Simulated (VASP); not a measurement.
# CaMg (Pmma) in VASP: further runs, part 2 of 2

VASP 6.6.1. Earlier steps stand in the parts before.

### 5 Single point, PBEsol

This run uses another cell than the first one, of 32.97 Å³/atom.

Input file INCAR:

```
SYSTEM = CaMg
  ALGO = Normal
  EDIFF = 1E-7
  ENCUT = 520
  GGA = PS
  ISIF = 2
  ISMEAR = -1
  LASPH = .TRUE.
  LCHARG = .TRUE.
  LELF = .TRUE.
  LREAL = .FALSE.
  LVHAR = .TRUE.
  LWAVE = .FALSE.
  NBANDS = 20
  NELM = 60
  PREC = Accurate
  SIGMA = 0.3
```

Input file KPOINTS:

```
k-points
0
G
  4 6 4
  0 0 0
```

Input file POSCAR:

```
CaMg
1.0
    5.7615076113      0.0000000000      0.0000000000
    0.0000000000      3.9576692904      0.0000000000
    0.0000000000      0.0000000000      5.7835104167
Ca Mg
2 2
Direct
    0.7500000000      0.5000000000      0.7454300000
    0.2500000000      0.5000000000      0.2545700000
    0.7500000000      0.0000000000      0.2422880000
    0.2500000000      0.0000000000      0.7577120000
```

Potentials or basis: VASP PAW PBE potentials, release 64 (Ca_sv, Mg).

Command:

```bash
> cat potpaw_PBE.64/Ca_sv/POTCAR potpaw_PBE.64/Mg/POTCAR > POTCAR
> mpirun -np 1 vasp_std > vasp.out
```

OUTCAR:

```text
SYSTEM = CaMg
   EDIFF = 1E-7
   ENCUT = 520
   GGA = PS
   ISIF = 2
   ISMEAR = -1
   LASPH = .TRUE.
   LREAL = .FALSE.
   NELM = 60
   PREC = Accurate

 ion  position               nearest neighbor table
   1  0.750  0.500  0.745-
   2  0.250  0.500  0.255-
   3  0.750  0.000  0.242-
   4  0.250  0.000  0.758-

  LATTYP: Found a simple orthorhombic cell.
 ALAT       =     3.9576692904
 B/A-ratio  =     1.4557829845
 C/A-ratio  =     1.4613425206

  Lattice vectors:

 A1 = (   0.0000000000,  -3.9576692904,   0.0000000000)
 A2 = (   5.7615076113,   0.0000000000,   0.0000000000)
 A3 = (   0.0000000000,   0.0000000000,   5.7835104167)

Analysis of symmetry for initial positions (statically):
=====================================================================
 Subroutine PRICEL returns:
 Original cell was already a primitive cell.

 Routine SETGRP: Setting up the symmetry group for a
 simple orthorhombic supercell.

 Subroutine GETGRP returns: Found  8 space group operations
 (whereof  4 operations were pure point group operations)
 out of a pool of  8 trial point group operations.

The static configuration has the point symmetry C_2h.
 The point group associated with its full space group is D_2h.

Analysis of symmetry for dynamics (positions and initial velocities):
=====================================================================
 Subroutine PRICEL returns:
 Original cell was already a primitive cell.

 Routine SETGRP: Setting up the symmetry group for a
 simple orthorhombic supercell.

 Subroutine GETGRP returns: Found  8 space group operations
 (whereof  4 operations were pure point group operations)
 out of a pool of  8 trial point group operations.

The dynamic configuration has the point symmetry C_2h.
 The point group associated with its full space group is D_2h.

 Subroutine INISYM returns: Found  8 space group operations
 (whereof  4 operations are pure point group operations),
[... 117 lines left out ...]
   IALGO  =     38    algorithm
   IMIX   =      4    mixing-type and parameters
     AMIX     =   0.40;   BMIX     =  1.00
     AMIX_MAG =   1.60;   BMIX_MAG =  1.00
  volume/ion in A,a.u.               =      32.97       222.49
  Fermi-wavevector in a.u.,A,eV,Ry     =   0.927733  1.753161 11.710370  0.860688
  Thomas-Fermi vector in A             =   2.053834
   LORBIT       =      0    0 simple, 1 ext, 2 COOP (PROOUT), +10 PAW based schemes
   GGA     = PS    functional components
   LHFCALC =     F    Hartree Fock is set to
   AEXX    =    0.0000 exact exchange contribution
   IVDW    =     0    specifies the selected vdW correction
   LEPSILON=     F    determine dielectric tensor
   LRPA    =     F    only Hartree local field effects (RPA)
 non-spin polarized calculation
  energy-cutoff  :      520.00
  volume of cell :      131.88
 maximum number of plane-waves:      3594
 NGX is ok and might be reduce to    48
   NGX = 21   NGY = 15   NGZ = 21

 number of electron      23.9999997 magnetization

 Free energy of the ion-electron system (eV)
  ---------------------------------------------------
  ext. energy  EPLUGINS =         0.00000000
  ---------------------------------------------------
  free energy    TOTEN  =        -8.46714567 eV

  energy without entropy =       -7.54326667  energy(sigma->0) =       -8.00520617

 E-fermi :   1.8986     XC(G=0):  -8.0527

 val. band max:        1.8799609959   @ k =   0.0000   0.5000   0.2500
 cond. band min:       1.9219485576   @ k =   0.2500   0.3333   0.0000
 fundamental gap:      0.0419875617
 Fermi energy:         1.8986045448

 k-point     1 :       0.0000    0.0000    0.0000
  band No.  band energies     occupation
      1     -39.5107      2.00000
      2     -39.5053      2.00000
      3     -20.6156      2.00000
      4     -20.6153      2.00000
      5     -20.5700      2.00000
      6     -20.5695      2.00000
[... 541 lines left out ...]
     19       4.6388      0.00022
     20       4.6388      0.00022

 [... further k-points ...]

------------------------ aborting loop because EDIFF is reached ----------------------------------------

  FORCE on cell =-STRESS in cart. coord.  units (eV):
  Direction    XX          YY          ZZ          XY          YZ          ZX
  --------------------------------------------------------------------------------------
  -------------------------------------------------------------------------------------
  Total       -1.5117647     -1.2270171     -1.6343990      0.0000000      0.0000000     -0.0000000
  in kB      -18.3665509    -14.9071302    -19.8564449      0.0000000      0.0000000     -0.0000000
  external PRESSURE =     -17.7100420 kB  Pullay stress =       0.0000000 kB

 VOLUME and BASIS-vectors are now :
 -----------------------------------------------------------------------------
  energy-cutoff  :      520.00
  volume of cell :      131.88
      direct lattice vectors                 reciprocal lattice vectors
     5.761507611  0.000000000  0.000000000     0.173565682  0.000000000  0.000000000
     0.000000000  3.957669290  0.000000000     0.000000000  0.252673967  0.000000000
     0.000000000  0.000000000  5.783510417     0.000000000  0.000000000  0.172905369

 POSITION                                       TOTAL-FORCE (eV/Angst)
 -----------------------------------------------------------------------------------
      4.32113      1.97883      4.31120         0.000000      0.000000     -0.003662
      1.44038      1.97883      1.47231         0.000000     -0.000000      0.003662
      4.32113      0.00000      1.40128         0.000000     -0.000000      0.011224
      1.44038      0.00000      4.38224         0.000000     -0.000000     -0.011224
 -----------------------------------------------------------------------------------
    total drift:                                0.000000      0.000000      0.000000

  FREE ENERGIE OF THE ION-ELECTRON SYSTEM (eV)
  ---------------------------------------------------
  free  energy   TOTEN  =        -8.4671456747 eV

  energy  without entropy=       -7.5432666671  energy(sigma->0) =       -8.00520617
```

OSZICAR:

```text
N       E                     dE             d eps       ncg     rms          rms(c)
DAV:   1     0.175521592832E+03    0.17552E+03   -0.11074E+04  1448   0.102E+03
DAV:   2     0.228439251194E+01   -0.17324E+03   -0.17066E+03  1524   0.288E+02
DAV:   3    -0.803918854605E+01   -0.10324E+02   -0.10176E+02  2708   0.503E+01
DAV:   4    -0.854655333432E+01   -0.50736E+00   -0.50472E+00  1992   0.115E+01
DAV:   5    -0.857479263918E+01   -0.28239E-01   -0.28188E-01  2248   0.181E+00    0.387E+00
DAV:   6    -0.848910667017E+01    0.85686E-01   -0.16856E-01  1876   0.231E+00    0.241E+00
DAV:   7    -0.847025236320E+01    0.18854E-01   -0.14410E-01  1924   0.233E+00    0.336E-01
DAV:   8    -0.846719380267E+01    0.30586E-02   -0.13559E-02  1760   0.831E-01    0.429E-02
DAV:   9    -0.846718541763E+01    0.83850E-05   -0.13728E-03  2388   0.181E-01    0.454E-02
DAV:  10    -0.846714761122E+01    0.37806E-04   -0.21321E-04  1852   0.113E-01    0.862E-03
DAV:  11    -0.846714560967E+01    0.20015E-05   -0.15019E-05  2248   0.163E-02    0.334E-03
DAV:  12    -0.846714570246E+01   -0.92781E-07   -0.11842E-06  1884   0.501E-03    0.366E-04
DAV:  13    -0.846714567474E+01    0.27715E-07   -0.99047E-08  1040   0.104E-03
   1 F= -.84671457E+01 E0= -.80052062E+01  d E =-.923879E+00
```

Wall time 62 s (1 thread of Intel Xeon Platinum 8488C (Sapphire Rapids), shared host); peak memory 0.3 GiB.

Results:

```
Free energy            : -8.4671 eV
Pressure               : -1.8 GPa
Largest force          : 0.011 eV/Å
Band gap on the k mesh : zero (bands 12 and 13 overlap by 0.57 eV)
```

Forces on the atoms (eV/Å):
```
Ca   0.000  0.000 -0.004
Ca   0.000  0.000  0.004
Mg   0.000  0.000  0.011
Mg   0.000  0.000 -0.011
```

Levels at points of the mesh, in eV from the Fermi level:
```csv
k point,band 9,band 10,band 11,band 12,band 13,band 14,band 15,band 16
"(0.00, 0.00, 0.00)",-5.02,-1.91,-0.43,-0.41,0.19,1.02,1.08,2.92
"(0.50, 0.00, 0.00)",-3.84,-3.84,0.11,0.11,0.12,0.12,2.08,2.08
"(0.00, 0.50, 0.00)",-2.80,-2.32,-0.26,-0.25,-0.24,1.17,1.81,2.15
"(0.50, 0.50, 0.00)",-2.03,-2.03,-1.16,-1.16,0.63,0.63,1.99,1.99
"(0.00, 0.00, 0.50)",-3.89,-3.82,0.09,0.13,0.13,0.19,2.03,2.09
"(0.50, 0.00, 0.50)",-2.97,-2.97,-2.42,-2.42,1.74,1.74,2.15,2.15
"(0.00, 0.50, 0.50)",-2.09,-1.98,-1.19,-1.15,0.63,0.64,1.99,2.02
"(0.50, 0.50, 0.50)",-1.78,-1.78,-0.34,-0.34,-0.29,-0.29,0.32,0.32
```

Caveat: so wide a smearing shifts energies and pressures; the PAW data sets were made with another functional, which shifts forces and pressure a little.

### 6 Single point, PBEsol

This run uses another cell than the first one, of 33.80 Å³/atom.

Input file INCAR:

```
SYSTEM = CaMg
  PREC = Accurate
  ENCUT = 520
  EDIFF = 1E-6
  ISMEAR = -1
  SIGMA = 0.3
  LREAL = .False.
  LASPH = .True.
  NELM = 60
  ALGO = Normal
  ISIF = 2
  LWAVE = .False.
  LCHARG = .False.
  GGA = PS
  NBANDS = 20
```

Input file KPOINTS:

```
regular mesh
0
Gamma
  4 6 4
  0 0 0
```

Input file POSCAR:

```
CaMg
1.0
    5.8097233057      0.0000000000      0.0000000000
    0.0000000000      3.9907894017      0.0000000000
    0.0000000000      0.0000000000      5.8319102436
Ca Mg
2 2
Direct
    0.7500000000      0.5000000000      0.7454300000
    0.2500000000      0.5000000000      0.2545700000
    0.7500000000      0.0000000000      0.2422880000
    0.2500000000      0.0000000000      0.7577120000
```

Potentials or basis: VASP PAW PBE potentials, release 64 (Ca_sv, Mg).

Command:

```bash
> cat potpaw_PBE.64/Ca_sv/POTCAR potpaw_PBE.64/Mg/POTCAR > POTCAR
> mpirun -np 1 vasp_std > vasp.out
```

It took 70 s on 1 thread of Intel Xeon Platinum 8488C (Sapphire Rapids), shared host; peak memory 0.29 GiB.

It converged, with:

```yaml
Free_energy: -8.4260 eV
Pressure: -2.2 GPa
Largest_force: 0.010 eV/Å
Band_gap_on_the_k_mesh: zero (bands 12 and 13 overlap by 0.57 eV)
```

Forces in eV/Å, atoms in the order of the input:
```
Ca   0.000  0.000 -0.003
Ca   0.000  0.000  0.003
Mg   0.000  0.000  0.010
Mg   0.000  0.000 -0.010
```

Stress tensor (GPa, compression positive):
```
-2.28  0.00  0.00
 0.00 -1.95  0.00
 0.00  0.00 -2.42
```

Levels at points of the mesh, in eV from the Fermi level:
| k point | band 8 | band 9 | band 10 | band 11 | band 12 | band 13 | band 14 | band 15 | band 16 | band 17 |
| --- | --- | --- | --- | --- | --- | --- | --- | --- | --- | --- |
| (0.00, 0.00, 0.00) | -22.52 | -4.95 | -1.89 | -0.44 | -0.41 | 0.18 | 1.03 | 1.08 | 2.88 | 2.88 |
| (0.50, 0.00, 0.00) | -22.52 | -3.81 | -3.81 | 0.11 | 0.11 | 0.12 | 0.12 | 2.05 | 2.05 | 2.82 |
| (0.00, 0.50, 0.00) | -22.53 | -2.79 | -2.29 | -0.23 | -0.22 | -0.22 | 1.08 | 1.80 | 2.12 | 2.12 |
| (0.50, 0.50, 0.00) | -22.55 | -2.02 | -2.02 | -1.15 | -1.15 | 0.64 | 0.64 | 1.96 | 1.96 | 2.15 |
| (0.00, 0.00, 0.50) | -22.52 | -3.85 | -3.78 | 0.09 | 0.12 | 0.12 | 0.18 | 2.01 | 2.07 | 2.81 |
| (0.50, 0.00, 0.50) | -22.52 | -2.95 | -2.95 | -2.39 | -2.39 | 1.73 | 1.73 | 2.12 | 2.12 | 2.39 |
| (0.00, 0.50, 0.50) | -22.55 | -2.07 | -1.97 | -1.18 | -1.14 | 0.64 | 0.64 | 1.97 | 1.99 | 2.11 |
| (0.50, 0.50, 0.50) | -22.52 | -1.77 | -1.77 | -0.34 | -0.34 | -0.30 | -0.30 | 0.31 | 0.31 | 2.67 |

Caveat: so wide a smearing shifts energies and pressures; the PAW data sets were made with another functional, which shifts forces and pressure a little.

### 7 Overview

| cell | gap on the mesh (eV) | pressure (GPa) | largest force (eV/Å) |
| --- | --- | --- | --- |
| a = 5.612, b = 3.855, c = 5.633 Å, 4 atoms | none | 0.0 | 0.02 |
| a = 5.663, b = 3.890, c = 5.684 Å, 4 atoms | none | -0.7 | 0.01 |
| a = 5.712, b = 3.924, c = 5.734 Å, 4 atoms | none | -1.3 | 0.01 |
| a = 5.762, b = 3.958, c = 5.784 Å, 4 atoms | none | -1.8 | 0.01 |
| a = 5.810, b = 3.991, c = 5.832 Å, 4 atoms | none | -2.2 | 0.01 |

Alike in all rows: task single point; level PBEsol; potentials or basis VASP PAW PBE potentials, release 64 (Ca_sv, Mg); no spin polarisation; k mesh 4 × 6 × 4; cutoff (eV) 520; smearing fermi-dirac 0.3 eV.

Caveats: so wide a smearing shifts energies and pressures; the PAW data sets were made with another functional, which shifts forces and pressure a little.

Total energies depend on the potentials used, so only differences within one code and one set of settings carry meaning.

The gap in the log of VASP goes by the Fermi energy; the results here count the filled bands.